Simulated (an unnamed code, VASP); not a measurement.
# Cross-check of AlN between VASP and the unnamed code

Wanted: the spread between two codes on one cell, functional and k mesh. The cell is taken from a series of runs on this material, whose earlier steps may have relaxed, scaled, displaced or heated it; both programs get it as it stands.

Program: the unnamed code. Level of theory: plane waves, with VASP 6.6.1 beside it; PBE. Results are calculated unless marked as measured.

## 1. The structure

Symmetry: I-4m2, No. 119, tetragonal system. Conventional cell: a = 2.989 Å, b = 2.989 Å, c = 4.572 Å, α = 90.00°, β = 90.00°, γ = 90.00°. N has 4 Al at 1.88 Å nearest. Nearest to Al lie 4 N at 1.88 Å. Farther neighbours and most contacts between anions are not listed.

Coordinates:

```xyz
2
Lattice="0.0000 2.1132 2.2861 2.1132 0.0000 2.2861 2.1132 2.1132 0.0000" Properties=species:S:1:pos:R:3 pbc="T T T"
N     1.0566    1.0566    1.1431
Al    0.0000    0.0000    0.0000
```

## 2. VASP: zone-centre phonons, PBE

Second derivatives magnify differences that forces hide, and they need a tight electronic threshold.

Lines of VASP's logs that name or quote its potential files are left out.

The input, INCAR:

```
SYSTEM = AlN
PREC = Accurate
ENCUT = 600
EDIFF = 1E-08
NELM = 120
ISMEAR = 0
SIGMA = 0.01
LREAL = .FALSE.
ALGO = Normal
GGA = PE
NBANDS = 10
LORBIT = 11
LWAVE = .FALSE.
LCHARG = .FALSE.
ISIF = 2
IBRION = 8
LEPSILON = .TRUE.
LASPH = .TRUE.
GGA_COMPAT = .FALSE.
EFERMI = MIDGAP
KPAR = 2
```

The input, POSCAR:

```
AlN
1.0
    0.0000000000      2.1132078960      2.2861073090
    2.1132078960      0.0000000000      2.2861073090
    2.1132078960      2.1132078960      0.0000000000
N Al
1 1
Direct
    0.2500000000      0.2500000000      0.2500000000
    0.0000000000      0.0000000000      0.0000000000
```

The input, KPOINTS:

```
Automatic mesh
0
Gamma
12 12 12
0 0 0
```

The projector-augmented-wave data sets are N and Al (PBE family, release 64).

Launch:

```bash
mpirun -np 2 vasp_std
```

Numbers of over 12 decimals in the logs are rounded to 6 here.

Output:

```text
[banner, memory and clock lines left out]
running    2 mpi-ranks, on    1 nodes
 distrk:  each k-point on    1 cores,    2 groups
 distr:  one band on    1 cores,    1 groups

 POSCAR found type information on POSCAR N Al
 POSCAR found :  2 types and       2 ions
 LDA part: xc-table for (Slater+PW92), standard interpolation
 POSCAR, INCAR and KPOINTS ok, starting setup
 FFT: planning ... GRIDC
 FFT: planning ... GRID_SOFT
 FFT: planning ... GRID
 WAVECAR not read
 entering main loop
       N       E                     dE             d eps       ncg     rms          rms(c)
DAV:   1     0.143463956992E+02    0.14346E+02   -0.43221E+03  3300   0.764E+02
DAV:   2    -0.161315326059E+02   -0.30478E+02   -0.29277E+02  3950   0.159E+02
DAV:   3    -0.171908632019E+02   -0.10593E+01   -0.10576E+01  3896   0.297E+01
DAV:   4    -0.171963791593E+02   -0.55160E-02   -0.55155E-02  3690   0.219E+00
DAV:   5    -0.171964437973E+02   -0.64638E-04   -0.64638E-04  3778   0.233E-01    0.869E+00
DAV:   6    -0.147970508829E+02    0.23994E+01   -0.12180E+01  3866   0.200E+01    0.287E+00
DAV:   7    -0.147901101862E+02    0.69407E-02   -0.16148E-01  3562   0.336E+00    0.204E+00
DAV:   8    -0.147845875163E+02    0.55227E-02   -0.24527E-02  3416   0.176E+00    0.524E-01
DAV:   9    -0.147836067653E+02    0.98075E-03   -0.25740E-03  3762   0.356E-01    0.224E-01
DAV:  10    -0.147836670177E+02   -0.60252E-04   -0.44912E-04  3602   0.147E-01    0.229E-02
DAV:  11    -0.147836709075E+02   -0.38898E-05   -0.21984E-05  3678   0.335E-02    0.127E-02
DAV:  12    -0.147836709884E+02   -0.80956E-07   -0.58716E-07  3650   0.679E-03    0.167E-03
DAV:  13    -0.147836709735E+02    0.14894E-07   -0.22439E-07  3696   0.299E-03    0.890E-04
DAV:  14    -0.147836709812E+02   -0.76751E-08   -0.11042E-08  1978   0.853E-04
   1 F= -.14783671E+02 E0= -.14783671E+02  d E =0.000000E+00
 Linear response reoptimize wavefunctions to high precision
DAV:   1    -0.147836709838E+02   -0.26000E-08   -0.18340E-09  3246   0.328E-04
DAV:   2    -0.147836709838E+02   -0.21600E-11   -0.36342E-11  1780   0.557E-05
 Linear response G [H, r] |phi>, progress :
  Direction:   1
       N       E                     dE             d eps       ncg     rms
RMM:   1    -0.335646011925E+02   -0.33565E+02    0.17035E+01  7961   0.525E+01
RMM:   2    -0.303407515046E+02    0.32238E+01   -0.12097E+00  5295   0.106E+01
RMM:   3    -0.303524595431E+02   -0.11708E-01   -0.14448E-02  5352   0.104E+00
RMM:   4    -0.303527902246E+02   -0.33068E-03   -0.18582E-04  5615   0.130E-01
RMM:   5    -0.303527962388E+02   -0.60142E-05   -0.19373E-06  5701   0.194E-02
RMM:   6    -0.303527966872E+02   -0.44848E-06   -0.31330E-07  5961   0.300E-03
RMM:   7    -0.303527967137E+02   -0.26489E-07   -0.84891E-07  5910   0.608E-04
RMM:   8    -0.303527966601E+02    0.53596E-07   -0.22938E-06  5363   0.199E-04
RMM:   9    -0.303527966859E+02   -0.25741E-07   -0.23650E-07  4295   0.148E-04
RMM:  10    -0.303527966859E+02    0.17199E-10   -0.28507E-07  3878   0.147E-04
RMM:  11    -0.303527966862E+02   -0.35951E-09    0.27251E-07  3484   0.148E-04
RMM:  12    -0.303527966862E+02    0.55081E-10    0.15135E-06  2924   0.148E-04
 Linear response G [H, r] |phi>, progress :
  Direction:   2
       N       E                     dE             d eps       ncg     rms
RMM:   1    -0.293919347676E+02   -0.29392E+02    0.44854E+01  7913   0.512E+01
RMM:   2    -0.279594901294E+02    0.14324E+01   -0.10649E+00  5258   0.991E+00
RMM:   3    -0.279720256282E+02   -0.12535E-01   -0.13892E-02  5374   0.979E-01
RMM:   4    -0.279723104225E+02   -0.28479E-03   -0.20133E-04  5614   0.123E-01
RMM:   5    -0.279723135015E+02   -0.30790E-05   -0.50947E-06  5711   0.183E-02
RMM:   6    -0.279723135906E+02   -0.89090E-07   -0.25697E-07  5965   0.288E-03
RMM:   7    -0.279723135839E+02    0.67373E-08    0.15498E-07  5900   0.613E-04
RMM:   8    -0.279723135800E+02    0.38181E-08    0.19540E-07  5282   0.226E-04
RMM:   9    -0.279723135707E+02    0.93429E-08   -0.45931E-07  4327   0.178E-04
RMM:  10    -0.279723135724E+02   -0.16830E-08   -0.60198E-07  3949   0.178E-04
RMM:  11    -0.279723135722E+02    0.22717E-09    0.40471E-07  3530   0.177E-04
RMM:  12    -0.279723135734E+02   -0.12756E-08   -0.79937E-07  2990   0.178E-04
 Linear response G [H, r] |phi>, progress :
  Direction:   3
       N       E                     dE             d eps       ncg     rms
RMM:   1    -0.313511285425E+02   -0.31351E+02    0.28855E+01  7765   0.511E+01
RMM:   2    -0.291150151236E+02    0.22361E+01   -0.11026E+00  5224   0.988E+00
RMM:   3    -0.291267123488E+02   -0.11697E-01   -0.13992E-02  5316   0.995E-01
RMM:   4    -0.291269991448E+02   -0.28680E-03   -0.19749E-04  5557   0.126E-01
RMM:   5    -0.291270030592E+02   -0.39145E-05   -0.47039E-06  5604   0.190E-02
RMM:   6    -0.291270032205E+02   -0.16123E-06   -0.28732E-07  5808   0.297E-03
RMM:   7    -0.291270032276E+02   -0.71385E-08   -0.30832E-07  5699   0.612E-04
[...]
RMM:   1    -0.179801275122E+00   -0.17980E+00   -0.60479E-01  7352   0.212E+00
RMM:   2    -0.184594964591E+00   -0.47937E-02   -0.16291E-03  5302   0.296E-01
RMM:   3    -0.184611653802E+00   -0.16689E-04   -0.20695E-05  5391   0.295E-02
RMM:   4    -0.184612019668E+00   -0.36587E-06   -0.39027E-07  5561   0.400E-03
[...]
RMM:   9    -0.222038956661E+00   -0.43069E-06   -0.10632E-09 14873   0.242E-04    0.135E-05
RMM:  10    -0.222038992878E+00   -0.36218E-07   -0.40309E-10 10251   0.327E-05    0.436E-06
 change of polarisation eV/A/(eV/A) component  2 :     0.046     0.404     0.005
 dielectric tensor                  component  2 :     0.408     4.579     0.044
 Linear response to external field, progress :
  Direction:   3
       N       E                     dE             d eps       ncg     rms          rms(c)
RMM:   1    -0.206031118161E+00   -0.20603E+00   -0.71574E-01 12474   0.224E+00
RMM:   2    -0.209810123622E+00   -0.37790E-02   -0.16962E-03  9051   0.301E-01    0.684E-01
RMM:   3    -0.206393034150E+00    0.34171E-02   -0.31726E-03  8789   0.384E-01    0.415E-01
RMM:   4    -0.218791971375E+00   -0.12399E-01   -0.49187E-03  9196   0.485E-01    0.661E-02
RMM:   5    -0.221218132476E+00   -0.24262E-02   -0.95102E-05  9197   0.808E-02    0.103E-02
RMM:   6    -0.221368107993E+00   -0.14998E-03   -0.12266E-06  9522   0.958E-03    0.470E-03
RMM:   7    -0.221490677927E+00   -0.12257E-03   -0.50697E-07  9282   0.622E-03    0.324E-04
RMM:   8    -0.221490299088E+00    0.37884E-06   -0.26826E-09  9672   0.458E-04    0.118E-04
RMM:   9    -0.221490898572E+00   -0.59948E-06   -0.58208E-10  8699   0.255E-04    0.119E-05
RMM:  10    -0.221491023085E+00   -0.12451E-06   -0.93866E-11  6271   0.375E-05    0.472E-06
 change of polarisation eV/A/(eV/A) component  3 :     0.096     0.020     0.402
 dielectric tensor                  component  3 :     0.850     0.180     4.564
 Linear response DOF=           4
 Linear response progress:
  Degree of freedom:   1/  4
       N       E                     dE             d eps       ncg     rms          rms(c)
RMM:   1    -0.234621196463E+00   -0.23462E+00    0.21580E-01 18923   0.329E+00
RMM:   2    -0.235798470504E+00   -0.11773E-02   -0.22772E-03 14627   0.464E-01    0.179E-01
RMM:   3    -0.236843368484E+00   -0.10449E-02   -0.67217E-04 14102   0.187E-01    0.885E-02
RMM:   4    -0.238856922846E+00   -0.20136E-02   -0.56784E-04 13862   0.171E-01    0.238E-02
RMM:   5    -0.238920733850E+00   -0.63811E-04   -0.17957E-05 15854   0.401E-02    0.260E-03
RMM:   6    -0.238939227337E+00   -0.18493E-04   -0.21328E-07 16303   0.370E-03    0.108E-03
RMM:   7    -0.238934678073E+00    0.45493E-05   -0.28056E-08 16164   0.148E-03    0.950E-05
RMM:   8    -0.238933588419E+00    0.10897E-05   -0.34878E-09 16575   0.173E-04    0.545E-05
RMM:   9    -0.238933563346E+00    0.25073E-07   -0.33733E-09 16600   0.789E-05    0.424E-06
RMM:  10    -0.238933589044E+00   -0.25698E-07   -0.34081E-09 17597   0.195E-05    0.207E-06
RMM:  11    -0.238933596011E+00   -0.69670E-08   -0.39018E-09 14939   0.171E-05    0.175E-07
 first order change of Fermi-energy   0.23609E-04
 force on displaced ion       1 direction 1 : -14.661  -0.000   0.000
 Born effective charge ion    1 direction 1 :  -2.526   0.000   0.000
 Linear response progress:
  Degree of freedom:   2/  4
       N       E                     dE             d eps       ncg     rms          rms(c)
RMM:   1    -0.234243406159E+00   -0.23424E+00    0.24482E-01 11131   0.331E+00
RMM:   2    -0.236050843962E+00   -0.18074E-02   -0.21920E-03  8604   0.452E-01    0.186E-01
RMM:   3    -0.237010638577E+00   -0.95979E-03   -0.75785E-04  8187   0.197E-01    0.916E-02
RMM:   4    -0.239030774146E+00   -0.20201E-02   -0.65498E-04  8185   0.181E-01    0.235E-02
RMM:   5    -0.239060864015E+00   -0.30090E-04   -0.20357E-05  9211   0.419E-02    0.267E-03
RMM:   6    -0.239082364637E+00   -0.21501E-04   -0.22488E-07  9414   0.389E-03    0.115E-03
RMM:   7    -0.239077410616E+00    0.49540E-05   -0.30584E-08  9320   0.157E-03    0.877E-05
RMM:   8    -0.239076470778E+00    0.93984E-06   -0.14862E-09  9653   0.181E-04    0.542E-05
RMM:   9    -0.239076468434E+00    0.23440E-08   -0.10308E-09  9622   0.838E-05    0.428E-06
 first order change of Fermi-energy   0.78427E-03
 force on displaced ion       1 direction 3 :   0.000   0.000 -16.484
 Born effective charge ion    1 direction 3 :   0.000   0.000  -2.581
 Linear response progress:
  Degree of freedom:   3/  4
       N       E                     dE             d eps       ncg     rms          rms(c)
RMM:   1    -0.593464980963E-02   -0.59346E-02   -0.57182E-03 22939   0.694E-01
RMM:   2    -0.528326591039E-02    0.65138E-03   -0.29495E-04 14706   0.157E-01    0.851E-02
RMM:   3    -0.519705728409E-02    0.86209E-04   -0.52606E-05 15277   0.535E-02    0.473E-02
RMM:   4    -0.521453583852E-02   -0.17479E-04   -0.48380E-05 15092   0.534E-02    0.816E-03
RMM:   5    -0.521483356126E-02   -0.29772E-06   -0.18581E-06 15504   0.125E-02    0.972E-04
RMM:   6    -0.521333162435E-02    0.15019E-05   -0.41535E-08 15993   0.161E-03    0.455E-04
RMM:   7    -0.521184065348E-02    0.14910E-05   -0.13289E-08 15729   0.825E-04    0.520E-05
RMM:   8    -0.521184169068E-02   -0.10372E-08   -0.47537E-10 16169   0.816E-05    0.280E-05
 first order change of Fermi-energy   0.26013E-06
 force on displaced ion       2 direction 1 : -14.664   0.000   0.000
 Born effective charge ion    2 direction 1 :   2.527   0.000   0.000
 Linear response progress:
  Degree of freedom:   4/  4
       N       E                     dE             d eps       ncg     rms          rms(c)
RMM:   1    -0.623799116110E-02   -0.62380E-02   -0.14344E-03 13311   0.755E-01
RMM:   2    -0.572686347779E-02    0.51113E-03   -0.29774E-04  8722   0.157E-01    0.914E-02
RMM:   3    -0.563541230023E-02    0.91451E-04   -0.70606E-05  8974   0.589E-02    0.500E-02
RMM:   4    -0.567048278229E-02   -0.35070E-04   -0.60997E-05  8815   0.569E-02    0.874E-03
RMM:   5    -0.567400322303E-02   -0.35204E-05   -0.19761E-06  9010   0.128E-02    0.989E-04
RMM:   6    -0.567302576483E-02    0.97746E-06   -0.32340E-08  9302   0.157E-03    0.445E-04
RMM:   7    -0.567155841800E-02    0.14673E-05   -0.87850E-09  9167   0.799E-04    0.453E-05
RMM:   8    -0.567157126543E-02   -0.12847E-07    0.28541E-11  9417   0.784E-05    0.205E-05
RMM:   9    -0.567155159967E-02    0.19666E-07    0.14627E-10  9580   0.283E-05    0.381E-06
RMM:  10    -0.567155040169E-02    0.11980E-08    0.26623E-10  9711   0.563E-06    0.209E-06
 first order change of Fermi-energy   0.67926E-04
 force on displaced ion       2 direction 3 :   0.000   0.000 -16.484
 Born effective charge ion    2 direction 3 :   0.000   0.000   2.582
 Born effective charges drift removed
 Linear response finished
```

Parts of OUTCAR (step 2):

```text
ion  position               nearest neighbor table
   1  0.250  0.250  0.250-   2 1.88   2 1.88   2 1.88   2 1.88
   2  0.000  0.000  0.000-   1 1.88   1 1.88   1 1.88   1 1.88

  LATTYP: Found a body centered tetragonal cell.
 ALAT       =     2.9885272666
 C/A-ratio  =     1.5299223363

 Subroutine GETGRP returns: Found  8 space group operations
 (whereof  8 operations were pure point group operations)

The static configuration has the point symmetry D_2d.

 Found    163 irreducible k-points:

   k-points           NKPTS =    163   k-points in BZ     NKDIM =    163   number of bands    NBANDS=     10

   dimension x,y,z NGX =    28 NGY =   28 NGZ =   24
   dimension x,y,z NGXF=    56 NGYF=   56 NGZF=   48

   ENCUT  =  600.0 eV  44.10 Ry    6.64 a.u.   6.22  6.22  5.97*2*pi/ulx,y,z

   NELECT =       8.0000    total number of electrons

 k-points in reciprocal lattice and weights: Automatic mesh
   0.00000000  0.00000000  0.00000000       0.001
   0.08333333  0.00000000  0.00000000       0.005
   0.16666667  0.00000000  0.00000000       0.005
   0.25000000  0.00000000  0.00000000       0.005
   0.33333333  0.00000000  0.00000000       0.005
   0.41666667  0.00000000  0.00000000       0.005
   0.50000000  0.00000000  0.00000000       0.002
   0.08333333  0.08333333  0.00000000       0.001
   0.16666667  0.08333333  0.00000000       0.005
[...]
-0.33333333  0.16666667  0.50000000       0.002
  -0.25000000  0.25000000  0.50000000       0.001

 average (electrostatic) potential at core
       1 -59.6858       2 -71.3626

  Total        1.6333998      1.6333998     -0.0421432      0.0000000     -0.0000000      0.0000000
  in kB      128.1716667    128.1716667     -3.3069481      0.0000000     -0.0000000      0.0000000
  external PRESSURE =      84.3454618 kB  Pullay stress =       0.0000000 kB

  energy-cutoff  :      600.00
  volume of cell :       20.42
      direct lattice vectors                 reciprocal lattice vectors
     0.000000000  2.113207896  2.286107309    -0.236607104  0.236607104  0.218712393
     2.113207896  0.000000000  2.286107309     0.236607104 -0.236607104  0.218712393
     2.113207896  2.113207896  0.000000000     0.236607104  0.236607104 -0.218712393

 POSITION                                       TOTAL-FORCE (eV/Angst)
 -----------------------------------------------------------------------------------
      1.05660      1.05660      1.14305         0.000000      0.000000      0.000000
      0.00000      0.00000      0.00000        -0.000000     -0.000000      0.000000
 -----------------------------------------------------------------------------------
    total drift:                                0.000001      0.000001     -0.000001

 MACROSCOPIC STATIC DIELECTRIC TENSOR (including local field effects in DFT)
 ------------------------------------------------------
           4.578548    -0.000000    -0.000000
           0.000000     4.578548    -0.000000
           0.000000    -0.000000     4.563973
 ------------------------------------------------------

 PIEZOELECTRIC TENSOR (including local field effects)  for field in x, y, z        (C/m^2)
          XX          YY          ZZ          XY          YZ          ZX
  --------------------------------------------------------------------------------
  x     0.00000     0.00000     0.00000     0.00000    -0.60201     0.00000
  y    -0.00000    -0.00000    -0.00000     0.00000     0.00000    -0.60201
  z     0.00000     0.00000     0.00000    -0.60503     0.00000     0.00000

 BORN EFFECTIVE CHARGES (including local field effects) (in |e|, cummulative output)
 ---------------------------------------------------------------------------------
 ion    1
    1    -2.52638     0.00000     0.00000
    2     0.00000    -2.52638     0.00000
    3     0.00000     0.00000    -2.58168
 ion    2
    1     2.52638     0.00000     0.00000
    2     0.00000     2.52638     0.00000
    3     0.00000     0.00000     2.58168

 Eigenvectors and eigenvalues of the dynamical matrix
 ----------------------------------------------------

   1 f  =   20.905829 THz   131.355197 2PiTHz  697.343391 cm-1    86.459522 meV
             X         Y         Z           dx          dy          dz
      1.056604  1.056604  1.143054     0.000000    0.000000    0.811395
      0.000000  0.000000  0.000000     0.000000    0.000000   -0.584498

   2 f  =   19.716794 THz   123.884271 2PiTHz  657.681457 cm-1    81.542072 meV
             X         Y         Z           dx          dy          dz
      1.056604  1.056604  1.143054     0.811374    0.000000    0.000000
      0.000000  0.000000  0.000000    -0.584527    0.000000    0.000000

   3 f  =   19.716794 THz   123.884271 2PiTHz  657.681457 cm-1    81.542072 meV
             X         Y         Z           dx          dy          dz
      1.056604  1.056604  1.143054     0.000000    0.811374    0.000000
      0.000000  0.000000  0.000000     0.000000   -0.584527    0.000000

   4 f/i=    0.000012 THz     0.000074 2PiTHz    0.000393 cm-1     0.000049 meV
             X         Y         Z           dx          dy          dz
      1.056604  1.056604  1.143054     0.000000    0.000000   -0.584498
      0.000000  0.000000  0.000000     0.000000    0.000000   -0.811395

   5 f/i=    0.000704 THz     0.004426 2PiTHz    0.023498 cm-1     0.002913 meV
             X         Y         Z           dx          dy          dz
      1.056604  1.056604  1.143054     0.000000   -0.584527    0.000000
      0.000000  0.000000  0.000000     0.000000   -0.811374    0.000000

   6 f/i=    0.000704 THz     0.004426 2PiTHz    0.023498 cm-1     0.002913 meV
             X         Y         Z           dx          dy          dz
      1.056604  1.056604  1.143054    -0.584527    0.000000    0.000000
      0.000000  0.000000  0.000000    -0.811374    0.000000    0.000000

 MACROSCOPIC STATIC DIELECTRIC TENSOR IONIC CONTRIBUTION
 ------------------------------------------------------
           3.857871     0.000000     0.000000
           0.000000     3.857871     0.000000
           0.000000     0.000000     3.583466
 ------------------------------------------------------

 ELASTIC MODULI CONTR FROM IONIC RELAXATION (kBar)
 Direction    XX          YY          ZZ          XY          YZ          ZX
 --------------------------------------------------------------------------------
 XX           0.0000      0.0000      0.0000      0.0000      0.0000      0.0000
 YY           0.0000      0.0000      0.0000      0.0000      0.0000      0.0000
 ZZ           0.0000      0.0000      0.0000      0.0000      0.0000      0.0000
 XY           0.0000      0.0000      0.0000   -458.7651      0.0000      0.0000
 YZ           0.0000      0.0000      0.0000      0.0000   -540.5918      0.0000
 ZX           0.0000      0.0000      0.0000      0.0000      0.0000   -522.1603
 --------------------------------------------------------------------------------

 PIEZOELECTRIC TENSOR IONIC CONTR  for field in x, y, z        (C/m^2)
          XX          YY          ZZ          XY          YZ          ZX
  --------------------------------------------------------------------------------
  x     0.00000     0.00000     0.00000     0.00000     1.35888     0.00000
  y     0.00000     0.00000     0.00000     0.00000     0.00000     1.33551
  z     0.00000     0.00000     0.00000     1.20648     0.00000     0.00000
```

(Continued in part 2 of 2.)

[Lines on the potential files, build, host, timing and source positions are cut from VASP's logs without a mark.]

[Logs are printed without paths, hosts, clocks, repeated set-up lines and the standing remarks that a program may print on its own settings, such as how far it seeks lower states.]

[Hosts, paths, dates, database ids (printed as entryN), source tags and the programs' standing remarks are cut or masked in the printed files.]

[VASP runs that did not converge can be left out without a line of their own.]
